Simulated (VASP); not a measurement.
# Re3Pt (P-6m2) in VASP: a series of runs

Re3Pt is run at these levels: r2SCAN; tasks: single point, relaxation of cell and atoms.

Everything below comes from runs of VASP 6.6.1. Logs are shortened: lines on timing, memory, paths and dates and some standing lists are left out, and cuts for length are marked.

### 1 The cell of the first run

Symmetry: P-6m2, No. 187, hexagonal system. Conventional cell: a = 2.754 Å, b = 2.754 Å, c = 8.964 Å, α = 90.00°, β = 90.00°, γ = 120.00°. Re (site symmetry -6m2) has 12 Re at 2.72 to 2.75 Å within 3.6 Å. Re (site symmetry 3m) has 9 Re at 2.72 to 2.75 Å and 3 Pt at 2.78 Å within 3.6 Å. Within 3.6 Å of Pt (site symmetry -6m2) lie 6 Pt at 2.75 Å and 6 Re at 2.78 Å.

### 2 Single point, r2SCAN

Contents of POSCAR:

```
Re3Pt
1.0
    2.7539321175      0.0000000000      0.0000000000
   -1.3769660588      2.3849751741      0.0000000000
    0.0000000000      0.0000000000      8.9643447676
Re Pt
3 1
Direct
    0.0000000000      0.0000000000      0.5000000000
    0.6666666667      0.3333333333      0.2538824064
    0.6666666667      0.3333333333      0.7461175936
    0.0000000000      0.0000000000      0.0000000000
```

Contents of INCAR.step1:

```
SYSTEM = Re3Pt
PREC     = Accurate       ! precision mode
ENCUT    = 520            ! plane-wave cutoff, eV
ISMEAR   = 0              ! smearing method
SIGMA    = 0.1            ! smearing width, eV
LREAL    = .False.        ! projectors in reciprocal space
LASPH    = .True.         ! aspherical terms in the spheres
NELM     = 100            ! most SCF steps
NBANDS   = 24             ! bands
GGA      = PE             ! functional
ALGO     = Normal         ! electronic algorithm
EDIFF    = 1E-4           ! SCF threshold, eV
LWAVE    = .True.         ! write WAVECAR
LCHARG   = .False.        ! write CHGCAR
```

Contents of INCAR.step2:

```
SYSTEM = Re3Pt
PREC     = Accurate       ! precision mode
ENCUT    = 520            ! plane-wave cutoff, eV
EDIFF    = 1E-6           ! SCF threshold, eV
ISMEAR   = 0              ! smearing method
SIGMA    = 0.1            ! smearing width, eV
LREAL    = .False.        ! projectors in reciprocal space
LASPH    = .True.         ! aspherical terms in the spheres
NELM     = 100            ! most SCF steps
ALGO     = Normal         ! electronic algorithm
ISIF     = 2              ! what is computed and relaxed
LWAVE    = .False.        ! write WAVECAR
LCHARG   = .False.        ! write CHGCAR
METAGGA  = R2SCAN         ! meta-GGA
LMIXTAU  = .True.       
NBANDS   = 24             ! bands
ISTART   = 1
```

Contents of KPOINTS:

```
Automatic mesh
0
Gamma
  6 6 2
  0 0 0
```

Potentials or basis: VASP PAW PBE potentials, release 64 (Re, Pt).

Run with:

```console
$ cat potpaw_PBE.64/Re/POTCAR potpaw_PBE.64/Pt/POTCAR > POTCAR
$ cp INCAR.step1 INCAR
$ mpirun -np 1 vasp_std > vasp.out
$ cp INCAR.step2 INCAR
$ mpirun -np 1 vasp_std > vasp.out
```

OUTCAR:

```text
SYSTEM = Re3Pt
   PREC = Accurate
   ENCUT = 520
   EDIFF = 1E-6
   ISMEAR = 0
   LREAL = .False.
   LASPH = .True.
   NELM = 100
   ISIF = 2
   METAGGA = R2SCAN
   ISTART = 1

 ion  position               nearest neighbor table
   1  0.000  0.000  0.500-   2 2.72   3 2.72   2 2.72   3 2.72   2 2.72   3 2.72
   2  0.667  0.333  0.254-   1 2.72   1 2.72   1 2.72   4 2.78   4 2.78   4 2.78
   3  0.667  0.333  0.746-   1 2.72   1 2.72   1 2.72   4 2.78   4 2.78   4 2.78
   4  0.000  0.000  0.000-   2 2.78   3 2.78   2 2.78   3 2.78   2 2.78   3 2.78

  LATTYP: Found a hexagonal cell.
 ALAT       =     2.7539321175
 C/A-ratio  =     3.2551073829

  Lattice vectors:

 A1 = (   2.7539321175,   0.0000000000,   0.0000000000)
 A2 = (  -1.3769660588,   2.3849751741,   0.0000000000)
 A3 = (   0.0000000000,   0.0000000000,   8.9643447676)

Analysis of symmetry for initial positions (statically):
=====================================================================
 Subroutine PRICEL returns:
 Original cell was already a primitive cell.

 Routine SETGRP: Setting up the symmetry group for a
 hexagonal supercell.

 Subroutine GETGRP returns: Found 12 space group operations
 (whereof 12 operations were pure point group operations)
 out of a pool of 24 trial point group operations.

The static configuration has the point symmetry D_3h.

Analysis of symmetry for dynamics (positions and initial velocities):
=====================================================================
 Subroutine PRICEL returns:
 Original cell was already a primitive cell.

 Routine SETGRP: Setting up the symmetry group for a
 hexagonal supercell.

 Subroutine GETGRP returns: Found 12 space group operations
 (whereof 12 operations were pure point group operations)
 out of a pool of 24 trial point group operations.

The dynamic configuration has the point symmetry D_3h.

 Subroutine INISYM returns: Found 12 space group operations
 (whereof 12 operations are pure point group operations),
 and found     1 'primitive' translations

----------------------------------------------------------------------------------------

                                     Primitive cell

  volume of cell :      58.8784

  direct lattice vectors                    reciprocal lattice vectors
     2.753932118  0.000000000  0.000000000     0.363117157  0.209645788  0.000000000
    -1.376966059  2.384975174  0.000000000     0.000000000  0.419291576  0.000000000
     0.000000000  0.000000000  8.964344768     0.000000000  0.000000000  0.111553050

  length of vectors
     2.753932118  2.753932118  8.964344768     0.419291576  0.419291576  0.111553050

  position of ions in fractional coordinates (direct lattice)
     0.000000000  0.000000000  0.500000000
     0.666666667  0.333333333  0.253882406
     0.666666667  0.333333333  0.746117594
     0.000000000  0.000000000  0.000000000

  ion indices of the primitive-cell ions
   primitive index   ion index
                 1           1
                 2           2
                 3           3
                 4           4

----------------------------------------------------------------------------------------

 KPOINTS: Automatic mesh

Automatic generation of k-mesh.
 Grid dimensions read from file:
 generate k-points for:    6    6    2

 Generating k-lattice:

  Cartesian coordinates                     Fractional coordinates (reciprocal lattice)
     0.060519526  0.034940965  0.000000000     0.166666667 -0.000000000  0.000000000
     0.000000000  0.069881929  0.000000000     0.000000000  0.166666667  0.000000000
     0.000000000  0.000000000  0.055776525     0.000000000  0.000000000  0.500000000

  Length of vectors
     0.069881929  0.069881929  0.055776525

  Shift w.r.t. Gamma in fractional coordinates (k-lattice)
     0.000000000  0.000000000  0.000000000

 Subroutine IBZKPT returns following result:
 ===========================================

 Found     14 irreducible k-points:

 Following reciprocal coordinates:
            Coordinates               Weight
  0.000000  0.000000  0.000000      1.000000
  0.166667  0.000000  0.000000      6.000000
  0.333333  0.000000  0.000000      6.000000
  0.500000  0.000000  0.000000      3.000000
  0.166667  0.166667  0.000000      6.000000
  0.333333  0.166667  0.000000     12.000000
  0.333333  0.333333  0.000000      2.000000
  0.000000  0.000000  0.500000      1.000000
  0.166667  0.000000  0.500000      6.000000
  0.333333  0.000000  0.500000      6.000000
  0.500000  0.000000  0.500000      3.000000
  0.166667  0.166667  0.500000      6.000000
  0.333333  0.166667  0.500000     12.000000
  0.333333  0.333333  0.500000      2.000000
   k-points           NKPTS =     14   k-points in BZ     NKDIM =     14   number of bands    NBANDS=     24
   number of dos      NEDOS =    301   number of ions     NIONS =      4
   total plane-waves  NPLWV =  28000
   dimension x,y,z NGX =    20 NGY =   20 NGZ =   70
   dimension x,y,z NGXF=    40 NGYF=   40 NGZF=  140
   ions per type =               3   1
   NGX,Y,Z   is equivalent  to a cutoff of  12.07, 12.07, 12.98 a.u.
   NGXF,Y,Z  is equivalent  to a cutoff of  24.15, 24.15, 25.96 a.u.
 SYSTEM =  Re3Pt
   PREC   = accura    normal or accurate (medium, high low for compatibility)
   ISTART =      1    job   : 0-new  1-cont  2-samecut
   ICHARG =      0    charge: 1-file 2-atom 10-const
   ISPIN  =      1    spin polarized calculation?
   LNONCOLLINEAR =      F non collinear calculations
   LSORBIT =      F    spin-orbit coupling
   LASPH  =      T    aspherical Exc in radial PAW
   ENCUT  =  520.0 eV  38.22 Ry    6.18 a.u.   5.12  5.12 16.67*2*pi/ulx,y,z
   NELM   =    100;   NELMIN=  2; NELMDL=  0     # of ELM steps
   EDIFF  = 0.1E-05   stopping-criterion for ELM
   LREAL  =      F    real-space projection
[... 7 lines left out ...]
   TEBEG  =    0.0;   TEEND  =   0.0 temperature during run
   PSTRESS=    0.0 pullay stress
   NELECT =      31.0000    total number of electrons
   NUPDOWN=      -1.0000    fix difference up-down
   EMIN   =  10.00;   EMAX   =-10.00  energy-range for DOS
   EFERMI =   0.00;   METHOD = LEGACY
   ISMEAR =     0;   SIGMA  =   0.10  broadening in eV -4-tet -1-fermi 0-gaus
   EFERMI_NEDOS =   21; number of points for ismear=-14 and -15
   IALGO  =     38    algorithm
   IMIX   =      4    mixing-type and parameters
     AMIX     =   0.40;   BMIX     =  1.00
     AMIX_MAG =   1.60;   BMIX_MAG =  1.00
  volume/ion in A,a.u.               =      14.72        99.33
  Fermi-wavevector in a.u.,A,eV,Ry     =   1.321935  2.498095 23.776355  1.747513
  Thomas-Fermi vector in A             =   2.451653
   LORBIT       =      0    0 simple, 1 ext, 2 COOP (PROOUT), +10 PAW based schemes
   METAGGA = R2SCAN    functional components
   LHFCALC =     F    Hartree Fock is set to
   AEXX    =    0.0000 exact exchange contribution
   IVDW    =     0    specifies the selected vdW correction
   LEPSILON=     F    determine dielectric tensor
   LRPA    =     F    only Hartree local field effects (RPA)
 non-spin polarized calculation
 Gauss-broadening in eV      SIGMA  =   0.10
  energy-cutoff  :      520.00
  volume of cell :       58.88
 maximum number of plane-waves:      1602
   NGX = 11   NGY = 11   NGZ = 33

 number of electron      31.0000001 magnetization

 Free energy of the ion-electron system (eV)
  ---------------------------------------------------
  ext. energy  EPLUGINS =         0.00000000
  ---------------------------------------------------
  free energy    TOTEN  =      -209.13879351 eV

  energy without entropy =     -209.12581051  energy(sigma->0) =     -209.13230201

 E-fermi :   9.0063     XC(G=0): -14.9480

 val. band max:        8.9407181145   @ k =   0.5000   0.0000   0.0000
 cond. band min:       9.0554779821   @ k =   0.3333   0.3333   0.0000
 fundamental gap:      0.1147598676
 Fermi energy:         9.0062863832

 k-point     1 :       0.0000    0.0000    0.0000
  band No.  band energies     occupation
      1      -1.9032      2.00000
      2       0.2521      2.00000
      3       0.7542      2.00000
      4       1.5079      2.00000
      5       4.4954      2.00000
      6       4.4954      2.00000
[... 16 lines left out ...]
     23      12.1499      0.00000
     24      12.1499      0.00000

 k-point     2 :       0.1667    0.0000    0.0000
  band No.  band energies     occupation
      1      -0.8257      2.00000
      2       1.2189      2.00000
      3       1.6615      2.00000
      4       2.3350      2.00000
      5       4.0105      2.00000
      6       4.3543      2.00000
[... 16 lines left out ...]
     23      12.4199      0.00000
     24      14.8688      0.00000

 k-point     3 :       0.3333    0.0000    0.0000
  band No.  band energies     occupation
      1       1.1500      2.00000
      2       1.9736      2.00000
      3       2.0950      2.00000
      4       2.5063      2.00000
      5       3.5407      2.00000
      6       4.0034      2.00000
[... 16 lines left out ...]
     23      12.6981      0.00000
     24      17.2658      0.00000

 k-point     4 :       0.5000    0.0000    0.0000
  band No.  band energies     occupation
      1       1.2304      2.00000
      2       1.6366      2.00000
      3       2.1488      2.00000
      4       2.4698      2.00000
      5       2.8194      2.00000
      6       3.6661      2.00000
[... 16 lines left out ...]
     23      14.2428      0.00000
     24      15.6407      0.00000

 k-point     5 :       0.1667    0.1667    0.0000
  band No.  band energies     occupation
      1       0.9497      2.00000
      2       2.3326      2.00000
      3       2.4779      2.00000
      4       2.9869      2.00000
      5       3.5334      2.00000
      6       4.1863      2.00000
[... 16 lines left out ...]
     23      12.4459      0.00000
     24      17.5277      0.00000

 k-point     6 :       0.3333    0.1667    0.0000
  band No.  band energies     occupation
      1       2.0647      2.00000
      2       2.1462      2.00000
      3       2.7808      2.00000
      4       3.1120      2.00000
      5       3.1846      2.00000
      6       4.3083      2.00000
[... 16 lines left out ...]
     23      14.9138      0.00000
     24      16.7236      0.00000
[... 109 lines left out ...]
 k-point    11 :       0.5000    0.0000    0.5000
  band No.  band energies     occupation
      1       1.1576      2.00000
      2       1.4472      2.00000
      3       2.0415      2.00000
      4       2.6364      2.00000
      5       3.6434      2.00000
      6       3.8709      2.00000
[... 16 lines left out ...]
     23      14.3377      0.00000
     24      15.4255      0.00000

 k-point    12 :       0.1667    0.1667    0.5000
  band No.  band energies     occupation
      1       1.1096      2.00000
      2       1.6714      2.00000
      3       3.0147      2.00000
      4       3.2666      2.00000
      5       3.3681      2.00000
      6       4.1763      2.00000
[... 16 lines left out ...]
     23      14.2887      0.00000
     24      14.7180      0.00000

 k-point    13 :       0.3333    0.1667    0.5000
  band No.  band energies     occupation
      1       1.9587      2.00000
      2       2.0337      2.00000
      3       2.8015      2.00000
      4       3.4852      2.00000
      5       3.6877      2.00000
      6       3.8731      2.00000
[... 16 lines left out ...]
     23      15.7371      0.00000
     24      16.5236      0.00000

 k-point    14 :       0.3333    0.3333    0.5000
  band No.  band energies     occupation
      1       2.7923      2.00000
      2       3.0804      2.00000
      3       3.2480      2.00000
      4       3.3474      2.00000
      5       3.5444      2.00000
      6       4.2130      2.00000
[... 16 lines left out ...]
     23      16.5139      0.00000
     24      16.5247      0.00000

------------------------ aborting loop because EDIFF is reached ----------------------------------------

  FORCE on cell =-STRESS in cart. coord.  units (eV):
  Direction    XX          YY          ZZ          XY          YZ          ZX
  --------------------------------------------------------------------------------------
  -------------------------------------------------------------------------------------
  Total        0.1643518      0.1643518      0.1518050     -0.0000000      0.0000000      0.0000000
  in kB        4.4722832      4.4722832      4.1308643     -0.0000000      0.0000000      0.0000000
  external PRESSURE =       4.3584769 kB  Pullay stress =       0.0000000 kB

 VOLUME and BASIS-vectors are now :
 -----------------------------------------------------------------------------
  energy-cutoff  :      520.00
  volume of cell :       58.88
      direct lattice vectors                 reciprocal lattice vectors
     2.753932118  0.000000000  0.000000000     0.363117157  0.209645788  0.000000000
    -1.376966059  2.384975174  0.000000000     0.000000000  0.419291576  0.000000000
     0.000000000  0.000000000  8.964344768     0.000000000  0.000000000  0.111553050

 POSITION                                       TOTAL-FORCE (eV/Angst)
 -----------------------------------------------------------------------------------
      0.00000      0.00000      4.48217        -0.000000     -0.000000      0.000000
      1.37697      0.79499      2.27589        -0.000000     -0.000000      0.025323
      1.37697      0.79499      6.68846        -0.000000      0.000000     -0.025323
      0.00000      0.00000      0.00000         0.000000      0.000000      0.000000
 -----------------------------------------------------------------------------------
    total drift:                               -0.000000      0.000000     -0.000000

  FREE ENERGIE OF THE ION-ELECTRON SYSTEM (eV)
  ---------------------------------------------------
  free  energy   TOTEN  =      -209.1387935115 eV

  energy  without entropy=     -209.1258105140  energy(sigma->0) =     -209.13230201
```

It took 65 s on 1 thread of Intel Xeon 8481C, shared host; peak memory 0.18 GiB.

Results:

```yaml
Free_energy: -209.1388 eV
Pressure: 0.4 GPa
Largest_force: 0.025 eV/Å
Band_gap_on_the_k_mesh: zero (an odd number of electrons rules out a gap without spin polarisation)
```

Forces in eV/Å, atoms in the order of the input:
```
Re   0.000  0.000  0.000
Re   0.000  0.000  0.025
Re   0.000  0.000 -0.025
Pt   0.000  0.000  0.000
```

Caveat: the k points lie up to 0.44 Å⁻¹ apart, too coarse for converged energies and pressures of a metal; the PAW data sets were made with another functional, which shifts forces and pressure a little; spin-orbit coupling is left out, which moves the levels of the heavy elements.

### 3 Single point, r2SCAN

This run uses another cell than the first one, of 15.15 Å³/atom.

Contents of POSCAR:

```
Re3Pt
1.0
    2.7881282797      0.0000000000      0.0000000000
   -1.3940641399      2.4145899193      0.0000000000
    0.0000000000      0.0000000000      9.0038920000
Re Pt
3 1
Direct
    0.0000000000      0.0000000000      0.5000000000
    0.6666666700      0.3333333300      0.2540980000
    0.6666666700      0.3333333300      0.7459020000
    0.0000000000      0.0000000000      0.0000000000
```

Contents of INCAR.step1:

```
SYSTEM = Re3Pt
ALGO     = Normal         ! electronic algorithm
EDIFF    = 1E-4           ! SCF threshold, eV
ENCUT    = 520            ! plane-wave cutoff, eV
GGA      = PE             ! functional
ISMEAR   = 0              ! smearing method
LASPH    = .True.         ! aspherical terms in the spheres
LCHARG   = .False.        ! write CHGCAR
LREAL    = .False.        ! projectors in reciprocal space
LWAVE    = .True.         ! write WAVECAR
NBANDS   = 24             ! bands
NELM     = 100            ! most SCF steps
PREC     = Accurate       ! precision mode
SIGMA    = 0.1            ! smearing width, eV
```

Contents of INCAR.step2:

```
SYSTEM = Re3Pt
ALGO     = Normal         ! electronic algorithm
EDIFF    = 1E-6           ! SCF threshold, eV
ENCUT    = 520            ! plane-wave cutoff, eV
ISIF     = 2              ! what is computed and relaxed
ISMEAR   = 0              ! smearing method
ISTART   = 1            
LASPH    = .True.         ! aspherical terms in the spheres
LCHARG   = .False.        ! write CHGCAR
LMIXTAU  = .True.       
LREAL    = .False.        ! projectors in reciprocal space
LWAVE    = .False.        ! write WAVECAR
METAGGA  = R2SCAN         ! meta-GGA
NBANDS   = 24             ! bands
NELM     = 100            ! most SCF steps
PREC     = Accurate       ! precision mode
SIGMA    = 0.1            ! smearing width, eV
```

Contents of KPOINTS:

```
k-points
0
Gamma
  6 6 2
  0 0 0
```

Potentials or basis: VASP PAW PBE potentials, release 64 (Re, Pt).

Run with:

```console
$ cat potpaw_PBE.64/Re/POTCAR potpaw_PBE.64/Pt/POTCAR > POTCAR
$ cp INCAR.step1 INCAR
$ mpirun -np 1 vasp_std > vasp.out
$ cp INCAR.step2 INCAR
$ mpirun -np 1 vasp_std > vasp.out
```

It took 98 s on 1 thread of Intel Xeon 8481C, shared host; peak memory 0.21 GiB.

The run converged. Its results:

| Item | Value |
| --- | --- |
| Free energy | -209.0848 eV |
| Pressure | -9.7 GPa |
| Largest force | 0.091 eV/Å |
| Band gap on the k mesh | zero (an odd number of electrons rules out a gap without spin polarisation) |

Forces on the atoms (eV/Å):
```
Re   0.000  0.000  0.000
Re   0.000  0.000  0.091
Re   0.000  0.000 -0.091
Pt   0.000  0.000  0.000
```

Stress tensor (GPa, compression positive):
```
-10.86   0.00   0.00
  0.00 -10.86   0.00
  0.00   0.00  -7.40
```

Levels at points of the mesh, in eV from the Fermi level:
| k point | band 12 | band 13 | band 14 | band 15 | band 16 | band 17 | band 18 | band 19 |
| --- | --- | --- | --- | --- | --- | --- | --- | --- |
| (0.00, 0.00, 0.00) | -1.82 | -1.82 | -1.43 | -1.43 | -1.18 | -1.18 | -0.04 | 0.99 |
| (0.50, 0.00, 0.00) | -1.11 | -0.68 | -0.07 | 0.18 | 0.40 | 2.23 | 3.41 | 3.81 |
| (0.00, 0.00, 0.50) | -1.73 | -1.73 | -1.59 | -1.59 | -1.47 | -0.95 | -0.95 | 0.69 |
| (0.50, 0.00, 0.50) | -0.93 | -0.62 | 0.20 | 0.28 | 1.06 | 2.05 | 2.74 | 3.83 |

Caveat: the k points lie up to 0.43 Å⁻¹ apart, too coarse for converged energies and pressures of a metal; the PAW data sets were made with another functional, which shifts forces and pressure a little; spin-orbit coupling is left out, which moves the levels of the heavy elements.

[end of part 1 of 2]

The gap in the log of VASP goes by the Fermi energy; the results here count the filled bands.